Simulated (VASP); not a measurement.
# SBr: vacancies and antisites compared, part 17 of 23

Wanted: a map of the native defects of SBr, all in one supercell and at one level. The start is a cell from a database of measured crystal structures.

VASP 6.6.1, plane waves and PAW; the level of theory is named at each step.

So far, formation energy of the neutral defect (eV): step 13 (energies of this defect, 31 atoms, defect vacancy, element …) 1.03; step 20 (S15Br16, element S, defect S vacancy) 0.573.

### Step 23. The defect cell, 32 atoms, defect Br on the S site (run 2)

Level of this step: PBEsol, spin-polarised, with small moments to start from; plane waves and PAW (Br, S) (VASP).

This cell carries charge +2, set by NELECT and balanced by a uniform background.

File INCAR:

```
SYSTEM = S15Br17
PREC = Normal
ENCUT = 300
EDIFF = 1E-05
NELM = 120
ISMEAR = 0
SIGMA = 0.05
LREAL = Auto
ALGO = Fast
GGA = PS
NELECT = 207
ISPIN = 2
MAGMOM = 0.6 0 0 0 0 0 0 0 0 0 0 0 0 0 0 0 0.6 0 0 0 0.6 0 0.6 0 0 0 0 0 0 0 0 0
LORBIT = 11
LWAVE = True
LCHARG = .FALSE.
NCORE = 8
IBRION = 2
NSW = 50
ISIF = 2
EDIFFG = -0.03
POTIM = 0.4
MAXMIX = 40
ISYM = 0
```

File POSCAR:

```
S15Br17
1.0
   13.7953304268      0.0000000000      0.0000000000
    0.0000000000      6.5588455060      4.9647445428
    0.0000000000     -6.5588455060      4.9647445428
Br S
17 15
Direct
    0.6669086200      0.2204259700      0.2759994200
    0.6661571000      0.2175485900      0.7768801000
    0.6661571000      0.7175485900      0.2768801000
    0.6661571000      0.7175485900      0.7768801000
    0.3338429000      0.2768801000      0.2175485900
    0.3338429000      0.2768801000      0.7175485900
    0.3338429000      0.7768801000      0.2175485900
    0.3338429000      0.7768801000      0.7175485900
    0.8338429000      0.4675485900      0.0268801000
    0.8338429000      0.4675485900      0.5268801000
    0.8338429000      0.9675485900      0.0268801000
    0.8338429000      0.9675485900      0.5268801000
    0.1661571000      0.0268801000      0.4675485900
    0.1661571000      0.0268801000      0.9675485900
    0.1661571000      0.5268801000      0.4675485900
    0.1661571000      0.5268801000      0.9675485900
    0.5472707500      0.3500258500      0.4569842200
    0.5459795500      0.3470183800      0.9580529300
    0.5459795500      0.8470183800      0.4580529300
    0.5459795500      0.8470183800      0.9580529300
    0.4541381000      0.4557093100      0.3434270200
    0.4540204500      0.4580529300      0.8470183800
    0.4540204500      0.9580529300      0.3470183800
    0.4540204500      0.9580529300      0.8470183800
    0.9540204500      0.0970183800      0.2080529300
    0.9540204500      0.0970183800      0.7080529300
    0.9540204500      0.5970183800      0.2080529300
    0.9540204500      0.5970183800      0.7080529300
    0.0459795500      0.2080529300      0.0970183800
    0.0459795500      0.2080529300      0.5970183800
    0.0459795500      0.7080529300      0.0970183800
    0.0459795500      0.7080529300      0.5970183800
```

File KPOINTS:

```
Automatic mesh
0
Gamma
1 2 2
0 0 0
```

Potentials, in the order of the species: Br and S (PBE family, release 64).

The run is started by

```sh
mpirun -np 8 vasp_std
```

Log:

```text
[... set-up lines as in an earlier step ...]
 entering main loop
       N       E                     dE             d eps       ncg     rms          rms(c)
DAV:   1     0.114108287948E+04    0.11411E+04   -0.64445E+04  2000   0.907E+02
DAV:   2     0.489778163176E+01   -0.11362E+04   -0.11036E+04  2592   0.215E+02
DAV:   3    -0.987046178404E+02   -0.10360E+03   -0.10168E+03  2264   0.737E+01
DAV:   4    -0.101208989367E+03   -0.25044E+01   -0.24751E+01  2427   0.124E+01
DAV:   5    -0.101282823319E+03   -0.73834E-01   -0.73727E-01  2736   0.196E+00BRMIX: very serious problems
 the old and the new charge density differ
 old charge density:   209.00000 new  207.00007
    0.526E+01
RMM:   6    -0.990506539865E+02    0.22322E+01   -0.29953E+00  2000   0.316E+00    0.318E+01
RMM:   7    -0.986547342524E+02    0.39592E+00   -0.38917E+00  2037   0.411E+00    0.417E+00
RMM:   8    -0.986774882592E+02   -0.22754E-01   -0.55941E-01  2020   0.202E+00    0.200E+00
RMM:   9    -0.986666587035E+02    0.10830E-01   -0.13838E-01  2099   0.870E-01    0.783E-01
[...]
RMM:  15    -0.986692339703E+02   -0.37438E-04   -0.56873E-05  1605   0.144E-02    0.136E-02
RMM:  16    -0.986692467859E+02   -0.12816E-04   -0.19625E-05  1226   0.836E-03    0.760E-03
RMM:  17    -0.986692508976E+02   -0.41117E-05   -0.86098E-06  1168   0.550E-03
   1 F= -.98669251E+02 E0= -.98647689E+02  d E =-.986693E+02  mag=     0.3777
[... from here on, the cycles between the ionic steps are left out ...]
   2 F= -.99381493E+02 E0= -.99360651E+02  d E =-.712242E+00  mag=     0.2320
   5 F= -.99457043E+02 E0= -.99436331E+02  d E =-.672403E-01  mag=     0.0891
   9 F= -.99623392E+02 E0= -.99605731E+02  d E =-.495729E-01  mag=    -0.0932
  13 F= -.99726978E+02 E0= -.99710074E+02  d E =-.164137E-01  mag=     0.0482
  17 F= -.99763439E+02 E0= -.99747064E+02  d E =-.886982E-02  mag=    -0.0236
  21 F= -.99791541E+02 E0= -.99775268E+02  d E =-.150971E-01  mag=     0.0232
  25 F= -.99800181E+02 E0= -.99784035E+02  d E =-.860311E-02  mag=    -0.0445
  29 F= -.99806911E+02 E0= -.99790940E+02  d E =-.557567E-02  mag=     0.0060
  33 F= -.99815504E+02 E0= -.99799874E+02  d E =-.420557E-02  mag=    -0.0024
  37 F= -.99819668E+02 E0= -.99804194E+02  d E =-.341831E-02  mag=     0.0201
  41 F= -.99827948E+02 E0= -.99813004E+02  d E =-.246238E-02  mag=    -0.0417
  45 F= -.99832622E+02 E0= -.99818023E+02  d E =-.217633E-02  mag=     0.0142
  49 F= -.99836271E+02 E0= -.99821837E+02  d E =-.947939E-03  mag=    -0.0341
  50 F= -.99836689E+02 E0= -.99822289E+02  d E =-.136655E-02  mag=    -0.0463
[...]
opt :   2.4406  next Energy=   -99.836759 (dE=-0.144E-02)
 writing wavefunctions
```

The job ended after 5.8 min (8 MPI ranks of Intel Xeon 6975P-C (Granite Rapids), shared host; peak memory 1.3 GiB).

Parts of OUTCAR (step 23):

```text
 ion  position               nearest neighbor table
   1  0.667  0.220  0.276-  17 2.28
   2  0.666  0.218  0.777-  18 2.29
   3  0.666  0.718  0.277-  19 2.29
   4  0.666  0.718  0.777-  20 2.29
   5  0.334  0.277  0.218-  21 2.27
   6  0.334  0.277  0.718-  22 2.29
   7  0.334  0.777  0.218-  23 2.29
   8  0.334  0.777  0.718-  24 2.29
   9  0.834  0.468  0.027-  27 2.29
  10  0.834  0.468  0.527-  28 2.29
  11  0.834  0.968  0.027-  25 2.29
  12  0.834  0.968  0.527-  26 2.29
  13  0.166  0.027  0.468-  30 2.29
  14  0.166  0.027  0.968-  29 2.29
  15  0.166  0.527  0.468-  32 2.29
[...]
31  0.046  0.708  0.097-  27 1.93  16 2.29
  32  0.046  0.708  0.597-  28 1.93  15 2.29

 spin component 1
 k-point     1 :       0.0000    0.0000    0.0000
  band No.  band energies     occupation
    ...
    100       0.8069      1.00000
    101       0.8318      1.00000
    102       0.8745      0.99993
    103       0.8905      0.99958
    104       0.9424      0.96963
    105       2.3171      0.00000
    106       2.4983      0.00000
    107       2.9053      0.00000
    108       2.9682      0.00000
    109       3.1190      0.00000
    ...

 k-point     2 :       0.0000    0.5000    0.0000
  band No.  band energies     occupation
    ...
     99       0.7455      1.00000
    100       0.8155      1.00000
    101       0.8507      1.00000
    102       0.9161      0.99559
    103       0.9654      0.88935
    104       1.0120      0.46321
    105       2.2808      0.00000
    106       2.5703      0.00000
    107       3.0225      0.00000
    108       3.0671      0.00000
    ...

  Total      -16.3713427    -15.9484121    -17.3904836      0.1555403      0.0542520      0.2264238
  in kB      -29.1949994    -28.4407877    -31.0124324      0.2773749      0.0967475      0.4037813
  external PRESSURE =     -29.5494065 kB  Pullay stress =       0.0000000 kB

 POSITION                                       TOTAL-FORCE (eV/Angst)
 -----------------------------------------------------------------------------------
      9.44959     -0.35987      2.10892        -0.001239     -0.025065     -0.005351
      9.16165     -3.52556      4.83396        -0.000071     -0.015802     -0.032534
      9.22101      2.87535      4.84435        -0.000516     -0.008860     -0.000980
      9.21905     -0.37625      7.46392         0.001223     -0.010099      0.006649
      4.61648      0.51571      2.50153        -0.003845     -0.000065     -0.009811
      4.54805     -2.95651      4.97217         0.019363     -0.004161     -0.013310
      4.61727      3.48731      4.72511        -0.014602      0.008948     -0.008715
      4.51269      0.33055      7.44047         0.010559      0.001912     -0.009924
     11.50755      2.98853      2.52950         0.007759     -0.000915     -0.003731
     11.46952     -0.39182      5.05277         0.018632     -0.002192      0.007203
     11.31790     -0.39200      0.36615         0.013622      0.012041      0.007054
     11.51035      2.92145      7.33982        -0.010692      0.009665     -0.000942
      2.33034     -3.00594      2.50092        -0.011407     -0.004363     -0.004586
      2.30712     -6.20702      5.07831        -0.007171     -0.016444      0.026460
[...]
-----------------------------------------------------------------------------------
    total drift:                               -0.030377     -0.020972     -0.003928

  FREE ENERGIE OF THE ION-ELECTRON SYSTEM (eV)
  ---------------------------------------------------
  free  energy   TOTEN  =       -99.8366892043 eV

  energy  without entropy=      -99.8078890579  energy(sigma->0) =      -99.82228913

 magnetization (x)
# of ion       s       p       d       tot
------------------------------------------
    1       -0.000  -0.000  -0.000  -0.000
    2       -0.000  -0.000  -0.000  -0.001
    3       -0.000  -0.001  -0.000  -0.001
    4       -0.000  -0.002  -0.000  -0.002
    5       -0.000  -0.001  -0.000  -0.001
    6       -0.000  -0.001  -0.000  -0.001
    7       -0.000  -0.000  -0.000  -0.000
    8       -0.000  -0.002  -0.000  -0.002
    9       -0.000  -0.001  -0.000  -0.001
   10       -0.000  -0.001  -0.000  -0.001
   11       -0.000  -0.001  -0.000  -0.001
   12       -0.000  -0.000  -0.000  -0.000
   13       -0.000  -0.000  -0.000  -0.000
[...]
--------------------------------------------------
tot         -0.001  -0.020  -0.000  -0.021

[... 4 parts as in an earlier step ...]

[... 12 further parts left out ...]
[key lines of the parts left out:]
E-fermi :   1.0087
```

Relaxation path (22 of 50):

| step | energy less that of the first step (eV) | largest force (eV/Å) |
| --- | --- | --- |
| 1 | 0.0000 | 5.5772 |
| 3 | -0.7192 | 1.0657 |
| 6 | -0.8475 | 0.6551 |
| 8 | -0.9046 | 0.6250 |
| 10 | -0.9874 | 0.3969 |
| 13 | -1.0577 | 0.3583 |
| 15 | -1.0755 | 0.2449 |
| 17 | -1.0942 | 0.4289 |
| 20 | -1.1176 | 0.2285 |
| 22 | -1.1223 | 0.1211 |
| 24 | -1.1252 | 0.1140 |
| 27 | -1.1321 | 0.3028 |
| 29 | -1.1377 | 0.1786 |
| 31 | -1.1420 | 0.1256 |
| 34 | -1.1456 | 0.2031 |
| 36 | -1.1488 | 0.1067 |
| 38 | -1.1530 | 0.0762 |
| 41 | -1.1587 | 0.1005 |
| 43 | -1.1612 | 0.0789 |
| 45 | -1.1634 | 0.1570 |
| 48 | -1.1661 | 0.0851 |
| 50 | -1.1674 | 0.0537 |

The atoms that moved most (Å):

| atom | dx | dy | dz | length |
| --- | --- | --- | --- | --- |
| Br11 | -0.185 | -0.003 | 0.394 | 0.435 |
| Br1 | 0.249 | 0.005 | -0.356 | 0.434 |
| S21 | -0.110 | 0.341 | -0.006 | 0.358 |
| S25 | 0.109 | -0.076 | 0.275 | 0.305 |
| Br7 | 0.012 | -0.181 | -0.212 | 0.279 |
| S23 | -0.049 | -0.175 | -0.137 | 0.228 |
| S29 | 0.081 | -0.071 | 0.195 | 0.223 |
| S19 | 0.018 | -0.119 | -0.145 | 0.189 |

The relaxed structure:

```xyz
32
Lattice="13.7953 0.0000 0.0000 0.0000 6.5588 4.9647 0.0000 -6.5588 4.9647" Properties=species:S:1:pos:R:3 pbc="T T T"
Br    9.4496   -0.3599    2.1089
Br    9.1616   -3.5256    4.8340
Br    9.2210    2.8754    4.8444
Br    9.2190   -0.3762    7.4639
Br    4.6165    0.5157    2.5015
Br    4.5480   -2.9565    4.9722
Br    4.6173    3.4873    4.7251
Br    4.5127    0.3306    7.4405
Br   11.5076    2.9885    2.5295
Br   11.4695   -0.3918    5.0528
Br   11.3179    6.1668    5.3309
Br   11.5104    2.9215    7.3398
Br    2.3303   -3.0059    2.5009
Br    2.3071   -6.2070    5.0783
Br    2.2767    0.3814    5.0714
Br    2.2865   -2.8643    7.3774
Br    7.6101   -0.6088    3.9308
S     7.5681   -3.9567    6.4080
S     7.5501    2.4319    6.3340
S     7.4804   -0.7766    8.8577
S     6.1551    1.0772    3.9613
S     6.2438   -2.5407    6.4398
S     6.2143    3.8325    6.3421
S     6.2447    0.7318    8.8554
S    13.2699   -0.8046    1.7893
S    13.0958   -3.9428    3.9708
S    13.2066    2.5163    3.9650
S    13.1447   -0.7358    6.5560
S     0.7152    0.6574    1.7096
S     0.6277   -2.5283    3.9331
S     0.6930    3.9697    4.0198
S     0.5838    0.7571    6.5498
```

The run used up its steps with a largest force of 0.05 eV/Å at its last finished step, so it is continued.

### Step 24. Going on with the relaxation, 32 atoms, charge 2, defect Br on the S site

This cell carries charge +2, set by NELECT and balanced by a uniform background.

Edit INCAR of step 23 so:

```diff
@@ -17,3 +17,3 @@
 NCORE = 8
-IBRION = 2
+IBRION = 1
 NSW = 50
@@ -21,3 +21,3 @@
 EDIFFG = -0.03
-POTIM = 0.4
+POTIM = 0.3
 MAXMIX = 40
```

File POSCAR:

```
S15Br17
1.0
   13.7953304268      0.0000000000      0.0000000000
    0.0000000000      6.5588455060      4.9647445428
    0.0000000000     -6.5588455060      4.9647445428
Br S
17 15
Direct
    0.6849845525      0.1849551489      0.2398237269
    0.6641121807      0.2180650457      0.7555919105
    0.6684155785      0.7070717397      0.2686789703
    0.6682729270      0.7230098591      0.7803744467
    0.3346408470      0.2912430210      0.2126155978
    0.3296801102      0.2753643728      0.7261308257
    0.3346983149      0.7417142254      0.2100191036
    0.3271174281      0.7745291780      0.7241313771
    0.8341624777      0.4825704045      0.0269220609
    0.8314056384      0.4789946174      0.5387345269
    0.8204151008      0.0069915699      0.0667579815
    0.8343659589      0.9619053992      0.5164833172
    0.1689224942      0.0227169975      0.4810195804
    0.1672391102      0.0382584171      0.9846169266
    0.1650315936      0.5398090899      0.4816647789
    0.1657418067      0.5246288738      0.9613312624
    0.5516415748      0.3494658283      0.4422863275
    0.5485967518      0.3437225242      0.9469783915
    0.5472949195      0.8232870420      0.4525120200
    0.5422423560      0.8328552960      0.9512574214
    0.4461744738      0.4810568221      0.3168270078
    0.4526057366      0.4548667251      0.8422346638
    0.4504673760      0.9308783004      0.3465536933
    0.4526649758      0.9476238316      0.8360422174
    0.9619144978      0.1188646334      0.2415455958
    0.9492930230      0.0993344153      0.7004718759
    0.9573253107      0.5911454136      0.2074957174
    0.9528383983      0.6041675924      0.7163454254
    0.0518407087      0.2222845979      0.1220587142
    0.0455030202      0.2033625790      0.5888372442
    0.0502307920      0.7074558923      0.1022050399
    0.0423203356      0.7173417764      0.6019115012
```

KPOINTS is that of step 23.

The run is started by

```sh
mpirun -np 8 vasp_std
```

Log:

```text
[... set-up lines as in an earlier step ...]
 entering main loop
       N       E                     dE             d eps       ncg     rms          rms(c)
DAV:   1     0.113939373580E+04    0.11394E+04   -0.64417E+04  2008   0.907E+02
DAV:   2     0.493354389148E+01   -0.11345E+04   -0.11019E+04  2584   0.215E+02
DAV:   3    -0.993716889228E+02   -0.10431E+03   -0.10230E+03  2248   0.738E+01
DAV:   4    -0.101946763443E+03   -0.25751E+01   -0.25439E+01  2448   0.125E+01
DAV:   5    -0.102026459417E+03   -0.79696E-01   -0.79544E-01  2755   0.198E+00BRMIX: very serious problems
 the old and the new charge density differ
 old charge density:   209.00000 new  206.99999
    0.508E+01
RMM:   6    -0.100178126550E+03    0.18483E+01   -0.27539E+00  2000   0.318E+00    0.307E+01
RMM:   7    -0.100072190563E+03    0.10594E+00   -0.42385E+00  2040   0.439E+00    0.530E+00
RMM:   8    -0.997351682831E+02    0.33702E+00   -0.93262E-01  2007   0.228E+00    0.274E+00
RMM:   9    -0.998295480414E+02   -0.94380E-01   -0.25604E-01  2033   0.115E+00    0.146E+00
[...]
RMM:  16    -0.998365068612E+02   -0.25424E-04   -0.48614E-05  1481   0.150E-02    0.148E-02
RMM:  17    -0.998365228206E+02   -0.15959E-04   -0.24994E-05  1251   0.103E-02    0.780E-03
RMM:  18    -0.998365262295E+02   -0.34089E-05   -0.80049E-06  1168   0.608E-03
   1 F= -.99836526E+02 E0= -.99822149E+02  d E =-.998365E+02  mag=     0.0591
[...]
2 F= -.99836844E+02 E0= -.99822473E+02  d E =-.317515E-03  mag=     0.0471
[...]
3 F= -.99837136E+02 E0= -.99822755E+02  d E =-.292709E-03  mag=     0.0329
[...]
4 F= -.99837852E+02 E0= -.99823475E+02  d E =-.715140E-03  mag=     0.0006
 BRION: g(F)=  0.143E-03 g(S)=  0.000E+00 retain N=  2 mean eig= 6.92
 eig:   6.920  6.920
 reached required accuracy - stopping structural energy minimisation
 writing wavefunctions
```

The job ended after 31 s (8 MPI ranks; peak memory 1.3 GiB).

OUTCAR, selected parts (step 24):

```text
  Total      -16.5042101    -16.0825719    -17.5662359      0.2192651      0.0079207      0.2106582
  in kB      -29.4319418    -28.6800347    -31.3258513      0.3910152      0.0141249      0.3756666
  external PRESSURE =     -29.8126092 kB  Pullay stress =       0.0000000 kB

 POSITION                                       TOTAL-FORCE (eV/Angst)
 -----------------------------------------------------------------------------------
      9.44927     -0.36349      2.10796         0.000070     -0.011484     -0.004835
      9.16068     -3.52837      4.82870        -0.013365     -0.013392     -0.022234
      9.22047      2.87386      4.84425        -0.003390     -0.004565     -0.002885
      9.21937     -0.37799      7.46504         0.001303     -0.008766      0.005315
      4.61574      0.51565      2.49926        -0.003821     -0.000366     -0.011523
      4.55112     -2.95677      4.96982         0.009735      0.003270     -0.011234
      4.61622      3.48966      4.72498         0.003131      0.017527      0.010365
      4.51464      0.33104      7.43887         0.009795      0.004236     -0.008182
     11.50866      2.98837      2.52884         0.003752     -0.002448     -0.002969
     11.47217     -0.39219      5.05400         0.012025     -0.003684      0.008642
     11.32007     -0.38998      0.36673         0.010134      0.007890     -0.000972
     11.50885      2.92341      7.33989        -0.005771      0.010138      0.001042
      2.32831     -3.00686      2.50017        -0.004742     -0.004020     -0.006508
      2.30658     -6.20998      5.08279         0.001550     -0.010752      0.021063
[...]
-----------------------------------------------------------------------------------
    total drift:                               -0.020077     -0.022377      0.004262

  FREE ENERGIE OF THE ION-ELECTRON SYSTEM (eV)
  ---------------------------------------------------
  free  energy   TOTEN  =       -99.8378515936 eV

  energy  without entropy=      -99.8090977370  energy(sigma->0) =      -99.82347467

 magnetization (x)
# of ion       s       p       d       tot
------------------------------------------
    1        0.000   0.000  -0.000   0.000
    2        0.000   0.000  -0.000   0.000
    3        0.000   0.000  -0.000   0.000
    4        0.000   0.000  -0.000   0.000
    5        0.000   0.000  -0.000   0.000
    6        0.000   0.000  -0.000   0.000
    7        0.000   0.000  -0.000   0.000
    8        0.000   0.000  -0.000   0.000
    9        0.000   0.000  -0.000   0.000
   10        0.000   0.000  -0.000   0.000
   11        0.000   0.000  -0.000   0.000
   12        0.000   0.000  -0.000   0.000
   13       -0.000  -0.000   0.000  -0.000
[...]
--------------------------------------------------
tot          0.000   0.000  -0.000   0.000

[... 3 parts as in an earlier step ...]

[... 1 further part left out ...]
[key lines of the parts left out:]
E-fermi :   1.0082
```

The spin moment in the PAW sphere vanishes on all atoms.

The run ended after 4 ionic steps, 0.001 eV below its first step, once the forces on the free atoms met EDIFFG = -0.03.

The 1 first neighbours (S) lie 1.93 Å from the site in the perfect crystal and 2.23 Å on average from the atom on it after the relaxation (+15.4 %).

Levels at the Fermi energy are partly filled: the carrier is shared among close levels or spread over a band.

(Part 17 of 23 ends here.)

[Lines on the potential files, build, host, timing and source positions are cut from VASP's logs without a mark.]

[Logs are printed without paths, hosts, clocks, repeated set-up lines and the standing remarks that a program may print on its own settings, such as how far it seeks lower states.]

[Hosts, paths, dates, database ids (printed as entryN), source tags and the programs' standing remarks are cut or masked in the printed files.]

[In band tables of VASP the shares of atoms and orbitals are scaled to a sum of 1 inside the atoms' spheres.]

[Runs that stopped without an error message from VASP are left out.]
